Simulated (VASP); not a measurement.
# TiOs (Pm-3m) in VASP: a series of runs

TiOs is run at these levels: r2SCAN; tasks: single point.

Everything below comes from runs of VASP 6.6.1. Logs are shortened: lines on timing, memory, paths and dates and some standing lists are left out, and cuts for length are marked.

## 1. The cell of the first run

Symmetry: Pm-3m, No. 221, cubic system. Conventional cell: a = 3.160 Å, b = 3.160 Å, c = 3.160 Å, α = 90.00°, β = 90.00°, γ = 90.00°. Within 3.6 Å of Ti (site symmetry m-3m) lie 8 Os at 2.74 Å and 6 Ti at 3.16 Å. Within 3.6 Å of Os (site symmetry m-3m) lie 8 Ti at 2.74 Å and 6 Os at 3.16 Å.

## 2. Single point, r2SCAN

Input file POSCAR:

```
TiOs
1.0
    3.1600355495      0.0000000000      0.0000000000
    0.0000000000      3.1600355495      0.0000000000
    0.0000000000      0.0000000000      3.1600355495
Ti Os
1 1
Direct
    0.5000000000      0.5000000000      0.5000000000
    0.0000000000      0.0000000000      0.0000000000
```

Input file INCAR.step1:

```
SYSTEM = TiOs
ALGO     = Normal         ! electronic algorithm
EDIFF    = 1E-4           ! SCF threshold, eV
ENCUT    = 520            ! plane-wave cutoff, eV
GGA      = PE             ! functional
ISMEAR   = -1             ! smearing method
LASPH    = .True.         ! aspherical terms in the spheres
LCHARG   = .False.        ! write CHGCAR
LREAL    = .False.        ! projectors in reciprocal space
LWAVE    = .True.         ! write WAVECAR
NBANDS   = 17             ! bands
NELM     = 60             ! most SCF steps
PREC     = Accurate       ! precision mode
SIGMA    = 0.05           ! smearing width, eV
```

Input file INCAR.step2:

```
SYSTEM = TiOs
ALGO     = Normal         ! electronic algorithm
EDIFF    = 1E-7           ! SCF threshold, eV
ENCUT    = 520            ! plane-wave cutoff, eV
ISIF     = 2              ! what is computed and relaxed
ISMEAR   = -1             ! smearing method
ISTART   = 1            
LASPH    = .True.         ! aspherical terms in the spheres
LCHARG   = .False.        ! write CHGCAR
LMIXTAU  = .True.       
LREAL    = .False.        ! projectors in reciprocal space
LWAVE    = .False.        ! write WAVECAR
METAGGA  = R2SCAN         ! meta-GGA
NBANDS   = 17             ! bands
NELM     = 60             ! most SCF steps
PREC     = Accurate       ! precision mode
SIGMA    = 0.05           ! smearing width, eV
```

Input file KPOINTS:

```
k-points
0
Gamma
  9 9 9
  0 0 0
```

Potentials or basis: VASP PAW PBE potentials, release 64 (Ti_sv, Os).

Command:

```console
> cat potpaw_PBE.64/Ti_sv/POTCAR potpaw_PBE.64/Os/POTCAR > POTCAR
> cp INCAR.step1 INCAR
> mpirun -np 1 vasp_std > vasp.out
> cp INCAR.step2 INCAR
> mpirun -np 1 vasp_std > vasp.out
```

OUTCAR:

```text
SYSTEM = TiOs
   EDIFF = 1E-7
   ENCUT = 520
   ISIF = 2
   ISMEAR = -1
   ISTART = 1
   LASPH = .True.
   LREAL = .False.
   METAGGA = R2SCAN
   NELM = 60
   PREC = Accurate

 ion  position               nearest neighbor table
   1  0.500  0.500  0.500-   2 2.74   2 2.74   2 2.74   2 2.74   2 2.74   2 2.74   2 2.74   2 2.74

   2  0.000  0.000  0.000-   1 2.74   1 2.74   1 2.74   1 2.74   1 2.74   1 2.74   1 2.74   1 2.74

  LATTYP: Found a simple cubic cell.
 ALAT       =     3.1600355495

  Lattice vectors:

 A1 = (   3.1600355495,   0.0000000000,   0.0000000000)
 A2 = (   0.0000000000,   3.1600355495,   0.0000000000)
 A3 = (   0.0000000000,   0.0000000000,   3.1600355495)

Analysis of symmetry for initial positions (statically):
=====================================================================
 Subroutine PRICEL returns:
 Original cell was already a primitive cell.

 Routine SETGRP: Setting up the symmetry group for a
 simple cubic supercell.

 Subroutine GETGRP returns: Found 48 space group operations
 (whereof 48 operations were pure point group operations)
 out of a pool of 48 trial point group operations.

The static configuration has the point symmetry O_h .

Analysis of symmetry for dynamics (positions and initial velocities):
=====================================================================
 Subroutine PRICEL returns:
 Original cell was already a primitive cell.

 Routine SETGRP: Setting up the symmetry group for a
 simple cubic supercell.

 Subroutine GETGRP returns: Found 48 space group operations
 (whereof 48 operations were pure point group operations)
 out of a pool of 48 trial point group operations.

The dynamic configuration has the point symmetry O_h .

 Subroutine INISYM returns: Found 48 space group operations
 (whereof 48 operations are pure point group operations),
 and found     1 'primitive' translations

----------------------------------------------------------------------------------------

                                     Primitive cell

  volume of cell :      31.5556

  direct lattice vectors                    reciprocal lattice vectors
     3.160035549  0.000000000  0.000000000     0.316452136  0.000000000  0.000000000
     0.000000000  3.160035549  0.000000000     0.000000000  0.316452136  0.000000000
     0.000000000  0.000000000  3.160035549     0.000000000  0.000000000  0.316452136

  length of vectors
     3.160035549  3.160035549  3.160035549     0.316452136  0.316452136  0.316452136

  position of ions in fractional coordinates (direct lattice)
     0.500000000  0.500000000  0.500000000
     0.000000000  0.000000000  0.000000000

  ion indices of the primitive-cell ions
   primitive index   ion index
                 1           1
                 2           2

----------------------------------------------------------------------------------------

 KPOINTS: k-points

Automatic generation of k-mesh.
 Grid dimensions read from file:
 generate k-points for:    9    9    9

 Generating k-lattice:

  Cartesian coordinates                     Fractional coordinates (reciprocal lattice)
     0.035161348  0.000000000  0.000000000     0.111111111  0.000000000  0.000000000
     0.000000000  0.035161348  0.000000000     0.000000000  0.111111111  0.000000000
     0.000000000  0.000000000  0.035161348     0.000000000  0.000000000  0.111111111

  Length of vectors
     0.035161348  0.035161348  0.035161348

  Shift w.r.t. Gamma in fractional coordinates (k-lattice)
     0.000000000  0.000000000  0.000000000

 Subroutine IBZKPT returns following result:
 ===========================================

 Found     35 irreducible k-points:

 Following reciprocal coordinates:
            Coordinates               Weight
  0.000000  0.000000  0.000000      1.000000
  0.111111  0.000000  0.000000      6.000000
  0.222222  0.000000  0.000000      6.000000
  0.333333  0.000000  0.000000      6.000000
  0.444444  0.000000  0.000000      6.000000
  0.111111  0.111111  0.000000     12.000000
[... 16 lines left out ...]
  0.333333  0.333333  0.111111     24.000000
  0.444444  0.333333  0.111111     48.000000
 [... further k-points ...]
   k-points           NKPTS =     35   k-points in BZ     NKDIM =     35   number of bands    NBANDS=     17
   number of dos      NEDOS =    301   number of ions     NIONS =      2
   total plane-waves  NPLWV =  13824
   dimension x,y,z NGX =    24 NGY =   24 NGZ =   24
   dimension x,y,z NGXF=    48 NGYF=   48 NGZF=   48
   ions per type =               1   1
   NGX,Y,Z   is equivalent  to a cutoff of  12.63, 12.63, 12.63 a.u.
   NGXF,Y,Z  is equivalent  to a cutoff of  25.25, 25.25, 25.25 a.u.
 SYSTEM =  TiOs
   PREC   = accura    normal or accurate (medium, high low for compatibility)
   ISTART =      1    job   : 0-new  1-cont  2-samecut
   ICHARG =      0    charge: 1-file 2-atom 10-const
   ISPIN  =      1    spin polarized calculation?
   LNONCOLLINEAR =      F non collinear calculations
   LSORBIT =      F    spin-orbit coupling
   LASPH  =      T    aspherical Exc in radial PAW
   ENCUT  =  520.0 eV  38.22 Ry    6.18 a.u.   5.88  5.88  5.88*2*pi/ulx,y,z
   NELM   =     60;   NELMIN=  2; NELMDL=  0     # of ELM steps
   EDIFF  = 0.1E-06   stopping-criterion for ELM
   LREAL  =      F    real-space projection
   EDIFFG = 0.1E-05   stopping-criterion for IOM
   NSW    =      0    number of steps for IOM
   IBRION =     -1    ionic relax: 0-MD 1-quasi-New 2-CG
   NFREE  =      0    steps in history (QN), initial steepest desc. (CG)
   ISIF   =      2    stress and relaxation
   ISYM   =      2    0-nonsym 1-usesym 2-fastsym
   POTIM  = 0.5000    time-step for ionic-motion
   TEBEG  =    0.0;   TEEND  =   0.0 temperature during run
   PSTRESS=    0.0 pullay stress
   NELECT =      20.0000    total number of electrons
   NUPDOWN=      -1.0000    fix difference up-down
   EMIN   =  10.00;   EMAX   =-10.00  energy-range for DOS
   EFERMI =   0.00;   METHOD = LEGACY
   ISMEAR =    -1;   SIGMA  =   0.05  broadening in eV -4-tet -1-fermi 0-gaus
   EFERMI_NEDOS =   21; number of points for ismear=-14 and -15
   IALGO  =     38    algorithm
   IMIX   =      4    mixing-type and parameters
     AMIX     =   0.40;   BMIX     =  1.00
     AMIX_MAG =   1.60;   BMIX_MAG =  1.00
  volume/ion in A,a.u.               =      15.78       106.47
  Fermi-wavevector in a.u.,A,eV,Ry     =   1.406240  2.657409 26.905680  1.977512
  Thomas-Fermi vector in A             =   2.528621
   LORBIT       =      0    0 simple, 1 ext, 2 COOP (PROOUT), +10 PAW based schemes
   METAGGA = R2SCAN    functional components
   LHFCALC =     F    Hartree Fock is set to
   AEXX    =    0.0000 exact exchange contribution
   IVDW    =     0    specifies the selected vdW correction
   LEPSILON=     F    determine dielectric tensor
   LRPA    =     F    only Hartree local field effects (RPA)
 non-spin polarized calculation
  energy-cutoff  :      520.00
  volume of cell :       31.56
 maximum number of plane-waves:       870
 NGX is ok and might be reduce to    24
   NGX = 11   NGY = 11   NGZ = 11

 number of electron      19.9999997 magnetization

 Free energy of the ion-electron system (eV)
  ---------------------------------------------------
  ext. energy  EPLUGINS =         0.00000000
  ---------------------------------------------------
  free energy    TOTEN  =       -67.49517754 eV

  energy without entropy =      -67.49190245  energy(sigma->0) =      -67.49354000

 E-fermi :   8.3605     XC(G=0): -13.7809

 val. band max:        8.2472353372   @ k =   0.4444   0.4444   0.0000
 cond. band min:       8.4178682256   @ k =   0.4444   0.1111   0.0000
 fundamental gap:      0.1706328884
 Fermi energy:         8.3604918597

 k-point     1 :       0.0000    0.0000    0.0000
  band No.  band energies     occupation
      1     -51.2448      2.00000
      2     -26.3363      2.00000
      3     -26.3363      2.00000
      4     -26.3363      2.00000
      5      -0.2234      2.00000
      6       3.4931      2.00000
[... 9 lines left out ...]
     16      17.1184      0.00000
     17      17.1184      0.00000

 k-point     2 :       0.1111    0.0000    0.0000
  band No.  band energies     occupation
      1     -51.2427      2.00000
      2     -26.3584      2.00000
      3     -26.3355      2.00000
      4     -26.3355      2.00000
      5       0.0341      2.00000
      6       3.6173      2.00000
[... 9 lines left out ...]
     16      16.1726      0.00000
     17      17.9149      0.00000

 k-point     3 :       0.2222    0.0000    0.0000
  band No.  band energies     occupation
      1     -51.2373      2.00000
      2     -26.4141      2.00000
      3     -26.3336      2.00000
      4     -26.3336      2.00000
      5       0.7561      2.00000
      6       3.9734      2.00000
[... 9 lines left out ...]
     16      14.2776      0.00000
     17      19.7409      0.00000

 k-point     4 :       0.3333    0.0000    0.0000
  band No.  band energies     occupation
      1     -51.2311      2.00000
      2     -26.4769      2.00000
      3     -26.3315      2.00000
      4     -26.3315      2.00000
      5       1.7678      2.00000
      6       4.4938      2.00000
[... 9 lines left out ...]
     16      12.5971      0.00000
     17      21.9460      0.00000
[... 343 lines left out ...]
      1     -51.2200      2.00000
      2     -26.4987      2.00000
      3     -26.3929      2.00000
      4     -26.3412      2.00000
      5       3.2768      2.00000
      6       4.2704      2.00000
[... 9 lines left out ...]
     16      12.6557      0.00000
     17      19.2730      0.00000

 k-point    23 :       0.3333    0.3333    0.1111
  band No.  band energies     occupation
      1     -51.2187      2.00000
      2     -26.4566      2.00000
      3     -26.4467      2.00000
      4     -26.3390      2.00000
      5       3.0698      2.00000
      6       4.1469      2.00000
[... 9 lines left out ...]
     16      14.2023      0.00000
     17      17.1202      0.00000

 k-point    24 :       0.4444    0.3333    0.1111
  band No.  band energies     occupation
      1     -51.2155      2.00000
      2     -26.4871      2.00000
      3     -26.4453      2.00000
      4     -26.3356      2.00000
      5       3.3696      2.00000
      6       3.7797      2.00000
[... 9 lines left out ...]
     16      13.0701      0.00000
     17      17.3110      0.00000

 [... further k-points ...]

------------------------ aborting loop because EDIFF is reached ----------------------------------------

  FORCE on cell =-STRESS in cart. coord.  units (eV):
  Direction    XX          YY          ZZ          XY          YZ          ZX
  --------------------------------------------------------------------------------------
  -------------------------------------------------------------------------------------
  Total       -3.2286469     -3.2286469     -3.2286469     -0.0000000     -0.0000000      0.0000000
  in kB     -163.9287868   -163.9287868   -163.9287868     -0.0000000     -0.0000000      0.0000000
  external PRESSURE =    -163.9287868 kB  Pullay stress =       0.0000000 kB

 VOLUME and BASIS-vectors are now :
 -----------------------------------------------------------------------------
  energy-cutoff  :      520.00
  volume of cell :       31.56
      direct lattice vectors                 reciprocal lattice vectors
     3.160035549  0.000000000  0.000000000     0.316452136  0.000000000  0.000000000
     0.000000000  3.160035549  0.000000000     0.000000000  0.316452136  0.000000000
     0.000000000  0.000000000  3.160035549     0.000000000  0.000000000  0.316452136

 POSITION                                       TOTAL-FORCE (eV/Angst)
 -----------------------------------------------------------------------------------
      1.58002      1.58002      1.58002         0.000000      0.000000      0.000000
      0.00000      0.00000      0.00000         0.000000      0.000000      0.000000
 -----------------------------------------------------------------------------------
    total drift:                                0.000000      0.000000     -0.000000

  FREE ENERGIE OF THE ION-ELECTRON SYSTEM (eV)
  ---------------------------------------------------
  free  energy   TOTEN  =       -67.4951775439 eV

  energy  without entropy=      -67.4919024493  energy(sigma->0) =      -67.49354000
```

Run time: 90 s. Hardware: 1 thread of Intel Xeon 8259CL, shared host; peak memory 0.16 GiB.

What came out:

```yaml
Free_energy: -67.4952 eV
Pressure: -16.4 GPa
Band_gap_on_the_k_mesh: zero (bands 10 and 11 overlap by 0.37 eV)
```

Caveat: the cell stands under tension; the PAW data sets were made with another functional, which shifts forces and pressure a little; spin-orbit coupling is left out, which moves the levels of the heavy elements.

## 3. Single point, r2SCAN

This run uses another cell than the first one, of 16.36 Å³/atom.

Input file POSCAR:

```
TiOs
1.0
    3.1985763667      0.0000000000      0.0000000000
    0.0000000000      3.1985763667      0.0000000000
    0.0000000000      0.0000000000      3.1985763667
Ti Os
1 1
Direct
    0.5000000000      0.5000000000      0.5000000000
    0.0000000000      0.0000000000      0.0000000000
```

Input file INCAR.step1:

```
SYSTEM = TiOs
PREC = Accurate ; ENCUT = 520
ISMEAR = -1 ; SIGMA = 0.05
LREAL = .False. ; LASPH = .True.
NELM = 60 ; NBANDS = 17
GGA = PE ; ALGO = Normal
EDIFF = 1E-4 ; LWAVE = .True.
LCHARG = .False.
```

Input file INCAR.step2:

```
SYSTEM = TiOs
PREC = Accurate ; ENCUT = 520
EDIFF = 1E-6 ; ISMEAR = -1
SIGMA = 0.05 ; LREAL = .False.
LASPH = .True. ; NELM = 60
ALGO = Normal ; ISIF = 2
LWAVE = .False. ; LCHARG = .True.
METAGGA = R2SCAN ; LMIXTAU = .True.
LELF = .True. ; LVHAR = .True.
NBANDS = 17 ; ISTART = 1
```

Input file KPOINTS:

```
Automatic mesh
0
Gamma
  9 9 9
  0 0 0
```

Potentials or basis: VASP PAW PBE potentials, release 64 (Ti_sv, Os).

Command:

```console
> cat potpaw_PBE.64/Ti_sv/POTCAR potpaw_PBE.64/Os/POTCAR > POTCAR
> cp INCAR.step1 INCAR
> mpirun -np 1 vasp_std > vasp.out
> cp INCAR.step2 INCAR
> mpirun -np 1 vasp_std > vasp.out
```

It took 87 s on 1 thread of Intel Xeon 8259CL, shared host; peak memory 0.16 GiB.

Results (log left out):

- Free energy: -67.3521 eV
- Pressure: -22.8 GPa
- Band gap on the k mesh: zero (bands 10 and 11 overlap by 0.34 eV)

Levels at points of the mesh, in eV from the Fermi level:
```tsv
k point	band 7	band 8	band 9	band 10	band 11	band 12	band 13	band 14
(0.00, 0.00, 0.00)	-4.62	-1.27	-1.27	-1.27	1.85	1.85	3.21	3.21
```

Caveat: the cell stands under tension; the PAW data sets were made with another functional, which shifts forces and pressure a little; spin-orbit coupling is left out, which moves the levels of the heavy elements.

The gap in the log of VASP goes by the Fermi energy; the results here count the filled bands.